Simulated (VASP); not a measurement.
# VOs (Pm-3m) in VASP: further runs

The runs below take VOs through single point, relaxation of cell and atoms, with PBEsol.

Program: VASP 6.6.1. These are calculated values, not measurements. Logs are shortened: lines on timing, memory, paths and dates and some standing lists are left out, and cuts for length are marked.

## Step 1: The crystal as given

The structure is cubic, space group Pm-3m (No. 221). Conventional cell: a = 2.988 Å, b = 2.988 Å, c = 2.988 Å, α = 90.00°, β = 90.00°, γ = 90.00°. V (site symmetry m-3m) has 8 Os at 2.59 Å as nearest neighbours. Os (site symmetry m-3m) is surrounded by 8 V at 2.59 Å.

The cell comes from a database or a generator and needn't be the stable form of this composition.

## Step 2: Single point, PBEsol

INCAR reads:

```
SYSTEM = VOs
PREC     = Accurate       ! precision mode
ENCUT    = 520            ! plane-wave cutoff, eV
EDIFF    = 1E-6           ! SCF threshold, eV
ISMEAR   = 0              ! smearing method
SIGMA    = 0.1            ! smearing width, eV
LREAL    = .FALSE.        ! projectors in reciprocal space
LASPH    = .TRUE.         ! aspherical terms in the spheres
NELM     = 100            ! most SCF steps
ALGO     = Fast           ! electronic algorithm
ISIF     = 2              ! what is computed and relaxed
LWAVE    = .FALSE.        ! write WAVECAR
LCHARG   = .FALSE.        ! write CHGCAR
GGA      = PS             ! functional
NBANDS   = 18             ! bands
```

KPOINTS reads:

```
Automatic mesh
0
G
  14 14 14
  0 0 0
```

POSCAR reads:

```
VOs
1.0
    2.9879227600      0.0000000000      0.0000000000
    0.0000000000      2.9879227600      0.0000000000
    0.0000000000      0.0000000000      2.9879227600
V Os
1 1
Direct
    0.0000000000      0.0000000000      0.0000000000
    0.5000000000      0.5000000000      0.5000000000
```

Potentials or basis: VASP PAW PBE potentials, release 64 (V_sv, Os).

Launch:

```sh
> cat potpaw_PBE.64/V_sv/POTCAR potpaw_PBE.64/Os/POTCAR > POTCAR
> mpirun -np 1 vasp_std > vasp.out
```

OUTCAR:

```text
SYSTEM = VOs
   PREC = Accurate
   ENCUT = 520
   EDIFF = 1E-6
   ISMEAR = 0
   LREAL = .FALSE.
   LASPH = .TRUE.
   NELM = 100
   ISIF = 2
   GGA = PS

 ion  position               nearest neighbor table
   1  0.000  0.000  0.000-   2 2.59   2 2.59   2 2.59   2 2.59   2 2.59   2 2.59   2 2.59   2 2.59

   2  0.500  0.500  0.500-   1 2.59   1 2.59   1 2.59   1 2.59   1 2.59   1 2.59   1 2.59   1 2.59

  LATTYP: Found a simple cubic cell.
 ALAT       =     2.9879227600

  Lattice vectors:

 A1 = (   2.9879227600,   0.0000000000,   0.0000000000)
 A2 = (   0.0000000000,   2.9879227600,   0.0000000000)
 A3 = (   0.0000000000,   0.0000000000,   2.9879227600)

Analysis of symmetry for initial positions (statically):
=====================================================================
 Subroutine PRICEL returns:
 Original cell was already a primitive cell.

 Routine SETGRP: Setting up the symmetry group for a
 simple cubic supercell.

 Subroutine GETGRP returns: Found 48 space group operations
 (whereof 48 operations were pure point group operations)
 out of a pool of 48 trial point group operations.

The static configuration has the point symmetry O_h .

Analysis of symmetry for dynamics (positions and initial velocities):
=====================================================================
 Subroutine PRICEL returns:
 Original cell was already a primitive cell.

 Routine SETGRP: Setting up the symmetry group for a
 simple cubic supercell.

 Subroutine GETGRP returns: Found 48 space group operations
 (whereof 48 operations were pure point group operations)
 out of a pool of 48 trial point group operations.

The dynamic configuration has the point symmetry O_h .

 Subroutine INISYM returns: Found 48 space group operations
 (whereof 48 operations are pure point group operations),
 and found     1 'primitive' translations

----------------------------------------------------------------------------------------

                                     Primitive cell

  volume of cell :      26.6752

  direct lattice vectors                    reciprocal lattice vectors
     2.987922760  0.000000000  0.000000000     0.334680673  0.000000000  0.000000000
     0.000000000  2.987922760  0.000000000     0.000000000  0.334680673  0.000000000
     0.000000000  0.000000000  2.987922760     0.000000000  0.000000000  0.334680673

  length of vectors
     2.987922760  2.987922760  2.987922760     0.334680673  0.334680673  0.334680673

  position of ions in fractional coordinates (direct lattice)
     0.000000000  0.000000000  0.000000000
     0.500000000  0.500000000  0.500000000

  ion indices of the primitive-cell ions
   primitive index   ion index
                 1           1
                 2           2

----------------------------------------------------------------------------------------

 KPOINTS: Automatic mesh

Automatic generation of k-mesh.
 Grid dimensions read from file:
 generate k-points for:   14   14   14

 Generating k-lattice:

  Cartesian coordinates                     Fractional coordinates (reciprocal lattice)
     0.023905762  0.000000000  0.000000000     0.071428571  0.000000000  0.000000000
     0.000000000  0.023905762  0.000000000     0.000000000  0.071428571  0.000000000
     0.000000000  0.000000000  0.023905762     0.000000000  0.000000000  0.071428571

  Length of vectors
     0.023905762  0.023905762  0.023905762

  Shift w.r.t. Gamma in fractional coordinates (k-lattice)
     0.000000000  0.000000000  0.000000000

 Subroutine IBZKPT returns following result:
 ===========================================

 Found    120 irreducible k-points:

 Following reciprocal coordinates:
            Coordinates               Weight
  0.000000  0.000000  0.000000      1.000000
  0.071429  0.000000  0.000000      6.000000
  0.142857  0.000000  0.000000      6.000000
  0.214286  0.000000  0.000000      6.000000
  0.285714  0.000000  0.000000      6.000000
  0.357143  0.000000  0.000000      6.000000
[... 16 lines left out ...]
  0.285714  0.214286  0.000000     24.000000
  0.357143  0.214286  0.000000     24.000000
 [... further k-points ...]
   k-points           NKPTS =    120   k-points in BZ     NKDIM =    120   number of bands    NBANDS=     18
   number of dos      NEDOS =    301   number of ions     NIONS =      2
   total plane-waves  NPLWV =  13824
   dimension x,y,z NGX =    24 NGY =   24 NGZ =   24
   dimension x,y,z NGXF=    48 NGYF=   48 NGZF=   48
   ions per type =               1   1
   NGX,Y,Z   is equivalent  to a cutoff of  13.35, 13.35, 13.35 a.u.
   NGXF,Y,Z  is equivalent  to a cutoff of  26.71, 26.71, 26.71 a.u.
 SYSTEM =  VOs
   PREC   = accura    normal or accurate (medium, high low for compatibility)
   ISTART =      0    job   : 0-new  1-cont  2-samecut
   ICHARG =      2    charge: 1-file 2-atom 10-const
   ISPIN  =      1    spin polarized calculation?
   LNONCOLLINEAR =      F non collinear calculations
   LSORBIT =      F    spin-orbit coupling
   LASPH  =      T    aspherical Exc in radial PAW
   ENCUT  =  520.0 eV  38.22 Ry    6.18 a.u.   5.56  5.56  5.56*2*pi/ulx,y,z
   NELM   =    100;   NELMIN=  2; NELMDL= -5     # of ELM steps
   EDIFF  = 0.1E-05   stopping-criterion for ELM
   LREAL  =      F    real-space projection
   EDIFFG = 0.1E-04   stopping-criterion for IOM
   NSW    =      0    number of steps for IOM
   IBRION =     -1    ionic relax: 0-MD 1-quasi-New 2-CG
   NFREE  =      0    steps in history (QN), initial steepest desc. (CG)
   ISIF   =      2    stress and relaxation
   ISYM   =      2    0-nonsym 1-usesym 2-fastsym
   POTIM  = 0.5000    time-step for ionic-motion
   TEBEG  =    0.0;   TEEND  =   0.0 temperature during run
   PSTRESS=    0.0 pullay stress
   NELECT =      21.0000    total number of electrons
   NUPDOWN=      -1.0000    fix difference up-down
   EMIN   =  10.00;   EMAX   =-10.00  energy-range for DOS
   EFERMI =   0.00;   METHOD = LEGACY
   ISMEAR =     0;   SIGMA  =   0.10  broadening in eV -4-tet -1-fermi 0-gaus
   EFERMI_NEDOS =   21; number of points for ismear=-14 and -15
   IALGO  =     68    algorithm
   IMIX   =      4    mixing-type and parameters
     AMIX     =   0.40;   BMIX     =  1.00
     AMIX_MAG =   1.60;   BMIX_MAG =  1.00
  volume/ion in A,a.u.               =      13.34        90.01
  Fermi-wavevector in a.u.,A,eV,Ry     =   1.511629  2.856565 31.089617  2.285022
  Thomas-Fermi vector in A             =   2.621661
   LORBIT       =      0    0 simple, 1 ext, 2 COOP (PROOUT), +10 PAW based schemes
   GGA     = PS    functional components
   LHFCALC =     F    Hartree Fock is set to
   AEXX    =    0.0000 exact exchange contribution
   IVDW    =     0    specifies the selected vdW correction
   LEPSILON=     F    determine dielectric tensor
   LRPA    =     F    only Hartree local field effects (RPA)
 non-spin polarized calculation
 RMM-DIIS sequential band-by-band and
 Gauss-broadening in eV      SIGMA  =   0.10
  energy-cutoff  :      520.00
  volume of cell :       26.68
 maximum number of plane-waves:       739
 NGX is ok and might be reduce to    24
   NGX = 11   NGY = 11   NGZ = 11

 number of electron      20.9999997 magnetization

 Free energy of the ion-electron system (eV)
  ---------------------------------------------------
  ext. energy  EPLUGINS =         0.00000000
  ---------------------------------------------------
  free energy    TOTEN  =       -22.33772510 eV

  energy without entropy =      -22.32260891  energy(sigma->0) =      -22.33016701

 E-fermi :  10.4031     XC(G=0): -13.8083

 val. band max:       10.3999191524   @ k =   0.3571   0.1429   0.0714
 cond. band min:      10.4073645446   @ k =   0.5000   0.5000   0.0714
 fundamental gap:      0.0074453922
 Fermi energy:        10.4030773616

 k-point     1 :       0.0000    0.0000    0.0000
  band No.  band energies     occupation
      1     -54.1851      2.00000
      2     -28.0592      2.00000
      3     -28.0592      2.00000
      4     -28.0592      2.00000
      5       0.7275      2.00000
      6       4.0169      2.00000
[... 10 lines left out ...]
     17      19.2499      0.00000
     18      19.2499      0.00000

 k-point     2 :       0.0714    0.0000    0.0000
  band No.  band energies     occupation
      1     -54.1840      2.00000
      2     -28.0691      2.00000
      3     -28.0590      2.00000
      4     -28.0590      2.00000
      5       0.8462      2.00000
      6       4.0741      2.00000
[... 10 lines left out ...]
     17      19.6289      0.00000
     18      19.6289      0.00000

 k-point     3 :       0.1429    0.0000    0.0000
  band No.  band energies     occupation
      1     -54.1810      2.00000
      2     -28.0967      2.00000
      3     -28.0587      2.00000
      4     -28.0587      2.00000
      5       1.1912      2.00000
      6       4.2431      2.00000
[... 10 lines left out ...]
     17      20.6115      0.00000
     18      20.6115      0.00000

 k-point     4 :       0.2143    0.0000    0.0000
  band No.  band energies     occupation
      1     -54.1767      2.00000
      2     -28.1365      2.00000
      3     -28.0581      2.00000
      4     -28.0581      2.00000
      5       1.7278      2.00000
      6       4.5157      2.00000
[... 375 lines left out ...]
      4     -28.0545      2.00000
      5       2.5657      2.00000
      6       4.9115      2.00000
[... 10 lines left out ...]
     17      19.5547      0.00000
     18      23.4198      0.00000

 k-point    23 :       0.2857    0.2143    0.0000
  band No.  band energies     occupation
      1     -54.1656      2.00000
      2     -28.1709      2.00000
      3     -28.1222      2.00000
      4     -28.0524      2.00000
      5       3.0752      2.00000
      6       5.0711      2.00000
[... 10 lines left out ...]
     17      20.1525      0.00000
     18      24.4962      0.00000

 k-point    24 :       0.3571    0.2143    0.0000
  band No.  band energies     occupation
      1     -54.1620      2.00000
      2     -28.2055      2.00000
      3     -28.1196      2.00000
      4     -28.0505      2.00000
      5       3.5691      2.00000
      6       5.1549      2.00000
[... 10 lines left out ...]
     17      21.0428      0.00000
     18      25.0842      0.00000

 [... further k-points ...]

------------------------ aborting loop because EDIFF is reached ----------------------------------------

  FORCE on cell =-STRESS in cart. coord.  units (eV):
  Direction    XX          YY          ZZ          XY          YZ          ZX
  --------------------------------------------------------------------------------------
  -------------------------------------------------------------------------------------
  Total        0.0675967      0.0675967      0.0675967     -0.0000000     -0.0000000     -0.0000000
  in kB        4.0600208      4.0600208      4.0600208     -0.0000000     -0.0000000     -0.0000000
  external PRESSURE =       4.0600208 kB  Pullay stress =       0.0000000 kB

 VOLUME and BASIS-vectors are now :
 -----------------------------------------------------------------------------
  energy-cutoff  :      520.00
  volume of cell :       26.68
      direct lattice vectors                 reciprocal lattice vectors
     2.987922760  0.000000000  0.000000000     0.334680673  0.000000000  0.000000000
     0.000000000  2.987922760  0.000000000     0.000000000  0.334680673  0.000000000
     0.000000000  0.000000000  2.987922760     0.000000000  0.000000000  0.334680673

 POSITION                                       TOTAL-FORCE (eV/Angst)
 -----------------------------------------------------------------------------------
      0.00000      0.00000      0.00000         0.000000      0.000000      0.000000
      1.49396      1.49396      1.49396         0.000000      0.000000      0.000000
 -----------------------------------------------------------------------------------
    total drift:                                0.000000      0.000000      0.000000

  FREE ENERGIE OF THE ION-ELECTRON SYSTEM (eV)
  ---------------------------------------------------
  free  energy   TOTEN  =       -22.3377251009 eV

  energy  without entropy=      -22.3226089140  energy(sigma->0) =      -22.33016701
```

Run time: 15 s. Hardware: 1 thread of Intel Xeon 6975P-C (Granite Rapids), shared host; peak memory 0.18 GiB.

Results:

```
Free energy            : -22.3377 eV
Pressure               : 0.4 GPa
Band gap on the k mesh : none (metal or under the smearing width)
```

Levels at points of the mesh, in eV from the Fermi level:
```
           k point  band 8  band 9  band 10  band 11  band 12  band 13
(0.00, 0.00, 0.00)   -2.16   -2.16    -2.16     0.82     0.82     2.67
(0.50, 0.00, 0.00)   -2.36   -2.36    -2.03    -0.56    -0.53    -0.53
(0.50, 0.50, 0.00)   -4.13    0.29     0.29     0.45     0.89     0.99
(0.50, 0.50, 0.50)   -2.48   -2.48    -2.48     1.03     1.03     1.58
```

Caveat: the PAW data sets were made with another functional, which shifts forces and pressure a little. The run has no spin-orbit coupling, so splittings on Os are missing.

## Step 3: Relaxation of cell and atoms, PBEsol

INCAR reads:

```
SYSTEM = VOs
PREC     = Accurate       ! precision mode
ENCUT    = 600            ! plane-wave cutoff, eV
EDIFF    = 1E-6           ! SCF threshold, eV
ISMEAR   = 0              ! smearing method
SIGMA    = 0.1            ! smearing width, eV
LREAL    = .FALSE.        ! projectors in reciprocal space
LASPH    = .TRUE.         ! aspherical terms in the spheres
NELM     = 100            ! most SCF steps
ALGO     = Normal         ! electronic algorithm
ISIF     = 3              ! what is computed and relaxed
LWAVE    = .FALSE.        ! write WAVECAR
LCHARG   = .FALSE.        ! write CHGCAR
GGA      = PS             ! functional
IBRION   = 2              ! ionic algorithm
NSW      = 100            ! ionic steps
EDIFFG   = -0.005         ! ionic threshold
```

KPOINTS is that of step 2.

POSCAR reads:

```
VOs
1.0
    2.9875204391      0.0000000000      0.0000000000
    0.0000000000      2.9875204391      0.0000000000
    0.0000000000      0.0000000000      2.9875204391
V Os
1 1
Direct
    0.0000000000      0.0000000000      0.0000000000
    0.5000000000      0.5000000000      0.5000000000
```

Potentials or basis: VASP PAW PBE potentials, release 64 (V_sv, Os).

Launch:

```sh
> cat potpaw_PBE.64/V_sv/POTCAR potpaw_PBE.64/Os/POTCAR > POTCAR
> mpirun -np 1 vasp_std > vasp.out
```

Run time: 29 s. Hardware: 1 thread of Intel Xeon 6975P-C (Granite Rapids), shared host; peak memory 0.19 GiB.

The run converged. Its results:

```
Free energy                            : -22.3379 eV
Relaxed volume                         : 13.36 Å³/atom
Relaxed cell                           : a = 2.989 Å, b = 2.989 Å, c = 2.989 Å, α = 90.00°, β = 90.00°, γ = 90.00°
Space group after relaxing (to 0.05 Å) : Pm-3m (No. 221)
Energy gained by relaxing              : 0.0 meV/atom
Ionic steps                            : 3
Pressure after relaxing                : 0.0 GPa
Band gap on the k mesh                 : none (metal or under the smearing width)
```

Final structure:
```
CELL_PARAMETERS angstrom
2.98939 0.00000 0.00000
0.00000 2.98939 0.00000
0.00000 0.00000 2.98939
ATOMIC_POSITIONS crystal
V 0.00000 0.00000 0.00000
Os 0.50000 0.50000 0.50000
```

Levels at points of the mesh, in eV from the Fermi level:
```
           k point  band 8  band 9  band 10  band 11  band 12  band 13
(0.00, 0.00, 0.00)   -2.15   -2.15    -2.15     0.82     0.82     2.67
(0.50, 0.00, 0.00)   -2.36   -2.36    -2.03    -0.56    -0.53    -0.53
(0.50, 0.50, 0.00)   -4.12    0.29     0.29     0.44     0.89     0.98
(0.50, 0.50, 0.50)   -2.48   -2.48    -2.48     1.02     1.02     1.58
```

Caveat: the PAW data sets were made with another functional, which shifts forces and pressure a little.
